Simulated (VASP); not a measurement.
# ZrHg (P4/mmm) in VASP: single point with r2SCAN

Aim: the single point of ZrHg with r2SCAN.

Everything below comes from runs of VASP 6.6.1. Logs are shortened: lines on timing, memory, paths and dates and some standing lists are left out, and cuts for length are marked.

### Step 1. The cell of the first run

Symmetry: P4/mmm, No. 123, tetragonal system. The conventional cell has a = 3.147 Å, b = 3.147 Å, c = 4.170 Å, α = 90.00°, β = 90.00°, γ = 90.00°. Within 4.0 Å of Zr (site symmetry 4/mmm) lie 8 Hg at 3.05 Å and 4 Zr at 3.15 Å. Within 4.0 Å of Hg (site symmetry 4/mmm) lie 8 Zr at 3.05 Å and 4 Hg at 3.15 Å.

### Step 2. Single point, r2SCAN

Input file POSCAR:

```
ZrHg
1.0
    3.1470000000      0.0000000000      0.0000000000
    0.0000000000      3.1470000000      0.0000000000
    0.0000000000      0.0000000000      4.1700000000
Zr Hg
1 1
Direct
    0.5000000000      0.5000000000      0.5000000000
    0.0000000000      0.0000000000      0.0000000000
```

Input file INCAR.step1:

```
  PREC = Accurate
  ENCUT = 520
  ISMEAR = 0
  SIGMA = 0.1
  LREAL = F
  LASPH = T
  NELM = 80
  NBANDS = 19
  GGA = PE
  ALGO = Normal
  EDIFF = 1E-4
  LWAVE = T
  LCHARG = F
```

Input file INCAR.step2:

```
  PREC = Accurate
  ENCUT = 520
  EDIFF = 1E-6
  ISMEAR = 0
  SIGMA = 0.1
  LREAL = F
  LASPH = T
  NELM = 80
  ALGO = Normal
  ISIF = 2
  LWAVE = F
  LCHARG = T
  METAGGA = R2SCAN
  LMIXTAU = T
  LELF = T
  LVHAR = T
  NBANDS = 19
  ISTART = 1
```

Input file KPOINTS:

```
Automatic mesh
0
Gamma
  20 20 14
```

Potentials or basis: VASP PAW PBE potentials, release 64 (Zr_sv, Hg).

Run with:

```bash
$ cat potpaw_PBE.64/Zr_sv/POTCAR potpaw_PBE.64/Hg/POTCAR > POTCAR
$ cp INCAR.step1 INCAR
$ mpirun -np 1 vasp_std > vasp.out
$ cp INCAR.step2 INCAR
$ mpirun -np 1 vasp_std > vasp.out
```

OUTCAR:

```text
PREC = Accurate
   ENCUT = 520
   EDIFF = 1E-6
   ISMEAR = 0
   LREAL = F
   LASPH = T
   NELM = 80
   ISIF = 2
   METAGGA = R2SCAN
   ISTART = 1

 ion  position               nearest neighbor table
   1  0.500  0.500  0.500-   2 3.05   2 3.05   2 3.05   2 3.05   2 3.05   2 3.05   2 3.05   2 3.05

   2  0.000  0.000  0.000-   1 3.05   1 3.05   1 3.05   1 3.05   1 3.05   1 3.05   1 3.05   1 3.05

  LATTYP: Found a simple tetragonal cell.
 ALAT       =     3.1470000000
 C/A-ratio  =     1.3250714967

  Lattice vectors:

 A1 = (   3.1470000000,   0.0000000000,   0.0000000000)
 A2 = (   0.0000000000,   3.1470000000,   0.0000000000)
 A3 = (   0.0000000000,   0.0000000000,   4.1700000000)

Analysis of symmetry for initial positions (statically):
=====================================================================
 Subroutine PRICEL returns:
 Original cell was already a primitive cell.

 Routine SETGRP: Setting up the symmetry group for a
 simple tetragonal supercell.

 Subroutine GETGRP returns: Found 16 space group operations
 (whereof 16 operations were pure point group operations)
 out of a pool of 16 trial point group operations.

The static configuration has the point symmetry D_4h.

Analysis of symmetry for dynamics (positions and initial velocities):
=====================================================================
 Subroutine PRICEL returns:
 Original cell was already a primitive cell.

 Routine SETGRP: Setting up the symmetry group for a
 simple tetragonal supercell.

 Subroutine GETGRP returns: Found 16 space group operations
 (whereof 16 operations were pure point group operations)
 out of a pool of 16 trial point group operations.

The dynamic configuration has the point symmetry D_4h.

 Subroutine INISYM returns: Found 16 space group operations
 (whereof 16 operations are pure point group operations),
 and found     1 'primitive' translations

----------------------------------------------------------------------------------------

                                     Primitive cell

  volume of cell :      41.2980

  direct lattice vectors                    reciprocal lattice vectors
     3.147000000  0.000000000  0.000000000     0.317762949  0.000000000  0.000000000
     0.000000000  3.147000000  0.000000000     0.000000000  0.317762949  0.000000000
     0.000000000  0.000000000  4.170000000     0.000000000  0.000000000  0.239808153

  length of vectors
     3.147000000  3.147000000  4.170000000     0.317762949  0.317762949  0.239808153

  position of ions in fractional coordinates (direct lattice)
     0.500000000  0.500000000  0.500000000
     0.000000000  0.000000000  0.000000000

  ion indices of the primitive-cell ions
   primitive index   ion index
                 1           1
                 2           2

----------------------------------------------------------------------------------------

 KPOINTS: Automatic mesh

Automatic generation of k-mesh.
 Grid dimensions read from file:
 generate k-points for:   20   20   14

 Generating k-lattice:

  Cartesian coordinates                     Fractional coordinates (reciprocal lattice)
     0.015888147  0.000000000  0.000000000     0.050000000  0.000000000  0.000000000
     0.000000000  0.015888147  0.000000000     0.000000000  0.050000000  0.000000000
     0.000000000  0.000000000  0.017129154     0.000000000  0.000000000  0.071428571

  Length of vectors
     0.015888147  0.015888147  0.017129154

  Shift w.r.t. Gamma in fractional coordinates (k-lattice)
     0.000000000  0.000000000  0.000000000

 Subroutine IBZKPT returns following result:
 ===========================================

 Found    528 irreducible k-points:

 Following reciprocal coordinates:
            Coordinates               Weight
  0.000000  0.000000  0.000000      1.000000
  0.050000  0.000000  0.000000      4.000000
  0.100000  0.000000  0.000000      4.000000
  0.150000  0.000000  0.000000      4.000000
  0.200000  0.000000  0.000000      4.000000
  0.250000  0.000000  0.000000      4.000000
[... 16 lines left out ...]
  0.150000  0.100000  0.000000      8.000000
  0.200000  0.100000  0.000000      8.000000
 [... further k-points ...]
   k-points           NKPTS =    528   k-points in BZ     NKDIM =    528   number of bands    NBANDS=     19
   number of dos      NEDOS =    301   number of ions     NIONS =      2
   total plane-waves  NPLWV =  18432
   dimension x,y,z NGX =    24 NGY =   24 NGZ =   32
   dimension x,y,z NGXF=    48 NGYF=   48 NGZF=   64
   ions per type =               1   1
   NGX,Y,Z   is equivalent  to a cutoff of  12.68, 12.68, 12.76 a.u.
   NGXF,Y,Z  is equivalent  to a cutoff of  25.36, 25.36, 25.51 a.u.
 SYSTEM =  unknown system
   PREC   = accura    normal or accurate (medium, high low for compatibility)
   ISTART =      1    job   : 0-new  1-cont  2-samecut
   ICHARG =      0    charge: 1-file 2-atom 10-const
   ISPIN  =      1    spin polarized calculation?
   LNONCOLLINEAR =      F non collinear calculations
   LSORBIT =      F    spin-orbit coupling
   LASPH  =      T    aspherical Exc in radial PAW
   ENCUT  =  520.0 eV  38.22 Ry    6.18 a.u.   5.85  5.85  7.75*2*pi/ulx,y,z
   NELM   =     80;   NELMIN=  2; NELMDL=  0     # of ELM steps
   EDIFF  = 0.1E-05   stopping-criterion for ELM
   LREAL  =      F    real-space projection
   EDIFFG = 0.1E-04   stopping-criterion for IOM
   NSW    =      0    number of steps for IOM
   IBRION =     -1    ionic relax: 0-MD 1-quasi-New 2-CG
   NFREE  =      0    steps in history (QN), initial steepest desc. (CG)
   ISIF   =      2    stress and relaxation
   ISYM   =      2    0-nonsym 1-usesym 2-fastsym
   POTIM  = 0.5000    time-step for ionic-motion
   TEBEG  =    0.0;   TEEND  =   0.0 temperature during run
   PSTRESS=    0.0 pullay stress
   NELECT =      24.0000    total number of electrons
   NUPDOWN=      -1.0000    fix difference up-down
   EMIN   =  10.00;   EMAX   =-10.00  energy-range for DOS
   EFERMI =   0.00;   METHOD = LEGACY
   ISMEAR =     0;   SIGMA  =   0.10  broadening in eV -4-tet -1-fermi 0-gaus
   EFERMI_NEDOS =   21; number of points for ismear=-14 and -15
   IALGO  =     38    algorithm
   IMIX   =      4    mixing-type and parameters
     AMIX     =   0.40;   BMIX     =  1.00
     AMIX_MAG =   1.60;   BMIX_MAG =  1.00
  volume/ion in A,a.u.               =      20.65       139.35
  Fermi-wavevector in a.u.,A,eV,Ry     =   1.366162  2.581671 25.393879  1.866397
  Thomas-Fermi vector in A             =   2.492326
   LORBIT       =      0    0 simple, 1 ext, 2 COOP (PROOUT), +10 PAW based schemes
   METAGGA = R2SCAN    functional components
   LHFCALC =     F    Hartree Fock is set to
   AEXX    =    0.0000 exact exchange contribution
   IVDW    =     0    specifies the selected vdW correction
   LEPSILON=     F    determine dielectric tensor
   LRPA    =     F    only Hartree local field effects (RPA)
 non-spin polarized calculation
 Gauss-broadening in eV      SIGMA  =   0.10
  energy-cutoff  :      520.00
  volume of cell :       41.30
 maximum number of plane-waves:      1144
 NGX is ok and might be reduce to    24
   NGX = 11   NGY = 11   NGZ = 15

 number of electron      24.0000000 magnetization

 Free energy of the ion-electron system (eV)
  ---------------------------------------------------
  ext. energy  EPLUGINS =         0.00000000
  ---------------------------------------------------
  free energy    TOTEN  =       -72.56449958 eV

  energy without entropy =      -72.55510731  energy(sigma->0) =      -72.55980345

 E-fermi :   7.2211     XC(G=0): -12.6097

 val. band max:        7.2177412672   @ k =   0.3000   0.0500   0.4286
 cond. band min:       7.2248961099   @ k =   0.2000   0.0000   0.0000
 fundamental gap:      0.0071548427
 Fermi energy:         7.2210728273

 k-point     1 :       0.0000    0.0000    0.0000
  band No.  band energies     occupation
      1     -43.4631      2.00000
      2     -20.9420      2.00000
      3     -20.4244      2.00000
      4     -20.4244      2.00000
      5      -2.1288      2.00000
      6      -1.5180      2.00000
[... 11 lines left out ...]
     18      15.4058      0.00000
     19      16.4412      0.00000

 k-point     2 :       0.0500    0.0000    0.0000
  band No.  band energies     occupation
      1     -43.4616      2.00000
      2     -20.9404      2.00000
      3     -20.4415      2.00000
      4     -20.4231      2.00000
      5      -2.0777      2.00000
      6      -1.4973      2.00000
[... 11 lines left out ...]
     18      15.5614      0.00000
     19      16.7155      0.00000

 k-point     3 :       0.1000    0.0000    0.0000
  band No.  band energies     occupation
      1     -43.4571      2.00000
      2     -20.9358      2.00000
      3     -20.4906      2.00000
      4     -20.4192      2.00000
      5      -1.9338      2.00000
      6      -1.4293      2.00000
[... 11 lines left out ...]
     18      15.9771      0.00000
     19      17.0063      0.00000

 k-point     4 :       0.1500    0.0000    0.0000
  band No.  band energies     occupation
      1     -43.4500      2.00000
      2     -20.9285      2.00000
      3     -20.5664      2.00000
      4     -20.4131      2.00000
      5      -1.7379      2.00000
      6      -1.2821      2.00000
[... 11 lines left out ...]
     18      16.5659      0.00000
     19      17.1064      0.00000

 k-point     5 :       0.2000    0.0000    0.0000
  band No.  band energies     occupation
      1     -43.4411      2.00000
      2     -20.9192      2.00000
      3     -20.6606      2.00000
      4     -20.4055      2.00000
      5      -1.5713      2.00000
      6      -0.9938      2.00000
[... 11 lines left out ...]
     18      17.0402      0.00000
     19      17.2694      0.00000
[... 334 lines left out ...]
      2     -21.0831      2.00000
      3     -20.8737      2.00000
      4     -20.3850      2.00000
      5      -1.1852      2.00000
      6      -0.8644      2.00000
[... 11 lines left out ...]
     18      17.6627      0.00000
     19      18.7198      0.00000

 k-point    22 :       0.1000    0.1000    0.0000
  band No.  band energies     occupation
      1     -43.4510      2.00000
      2     -20.9293      2.00000
      3     -20.4896      2.00000
      4     -20.4802      2.00000
      5      -1.7280      2.00000
      6      -1.3569      2.00000
[... 11 lines left out ...]
     18      14.8343      0.00000
     19      17.5537      0.00000

 k-point    23 :       0.1500    0.1000    0.0000
  band No.  band energies     occupation
      1     -43.4440      2.00000
      2     -20.9219      2.00000
      3     -20.5607      2.00000
      4     -20.4778      2.00000
      5      -1.5223      2.00000
      6      -1.2313      2.00000
[... 11 lines left out ...]
     18      15.0511      0.00000
     19      17.7169      0.00000

 k-point    24 :       0.2000    0.1000    0.0000
  band No.  band energies     occupation
      1     -43.4351      2.00000
      2     -20.9125      2.00000
      3     -20.6540      2.00000
      4     -20.4696      2.00000
      5      -1.3732      2.00000
      6      -0.9647      2.00000
[... 11 lines left out ...]
     18      15.4870      0.00000
     19      17.7907      0.00000

 [... further k-points ...]

------------------------ aborting loop because EDIFF is reached ----------------------------------------

  FORCE on cell =-STRESS in cart. coord.  units (eV):
  Direction    XX          YY          ZZ          XY          YZ          ZX
  --------------------------------------------------------------------------------------
  -------------------------------------------------------------------------------------
  Total        0.7718156      0.7718156      1.1771280      0.0000000      0.0000000      0.0000000
  in kB       29.9429509     29.9429509     45.6672380      0.0000000      0.0000000      0.0000000
  external PRESSURE =      35.1843800 kB  Pullay stress =       0.0000000 kB

 VOLUME and BASIS-vectors are now :
 -----------------------------------------------------------------------------
  energy-cutoff  :      520.00
  volume of cell :       41.30
      direct lattice vectors                 reciprocal lattice vectors
     3.147000000  0.000000000  0.000000000     0.317762949  0.000000000  0.000000000
     0.000000000  3.147000000  0.000000000     0.000000000  0.317762949  0.000000000
     0.000000000  0.000000000  4.170000000     0.000000000  0.000000000  0.239808153

 POSITION                                       TOTAL-FORCE (eV/Angst)
 -----------------------------------------------------------------------------------
      1.57350      1.57350      2.08500         0.000000      0.000000      0.000000
      0.00000      0.00000      0.00000         0.000000      0.000000      0.000000
 -----------------------------------------------------------------------------------
    total drift:                                0.000000      0.000000     -0.000000

  FREE ENERGIE OF THE ION-ELECTRON SYSTEM (eV)
  ---------------------------------------------------
  free  energy   TOTEN  =       -72.5644995782 eV

  energy  without entropy=      -72.5551073123  energy(sigma->0) =      -72.55980345
```

It took 8.2 min on 1 thread of AMD EPYC 9R45 (Zen 5), shared host; peak memory 0.48 GiB.

Results:

* Free energy: -72.5645 eV
* Pressure: 3.5 GPa
* Band gap on the k mesh: zero (bands 12 and 13 overlap by 1.39 eV)

Stress tensor (GPa, compression positive):
```
2.99 0.00 0.00
0.00 2.99 0.00
0.00 0.00 4.57
```

Caveat: the cell stands under pressure; the PAW data sets were made with another functional, which shifts forces and pressure a little; spin-orbit coupling is left out, which moves the levels of the heavy elements.
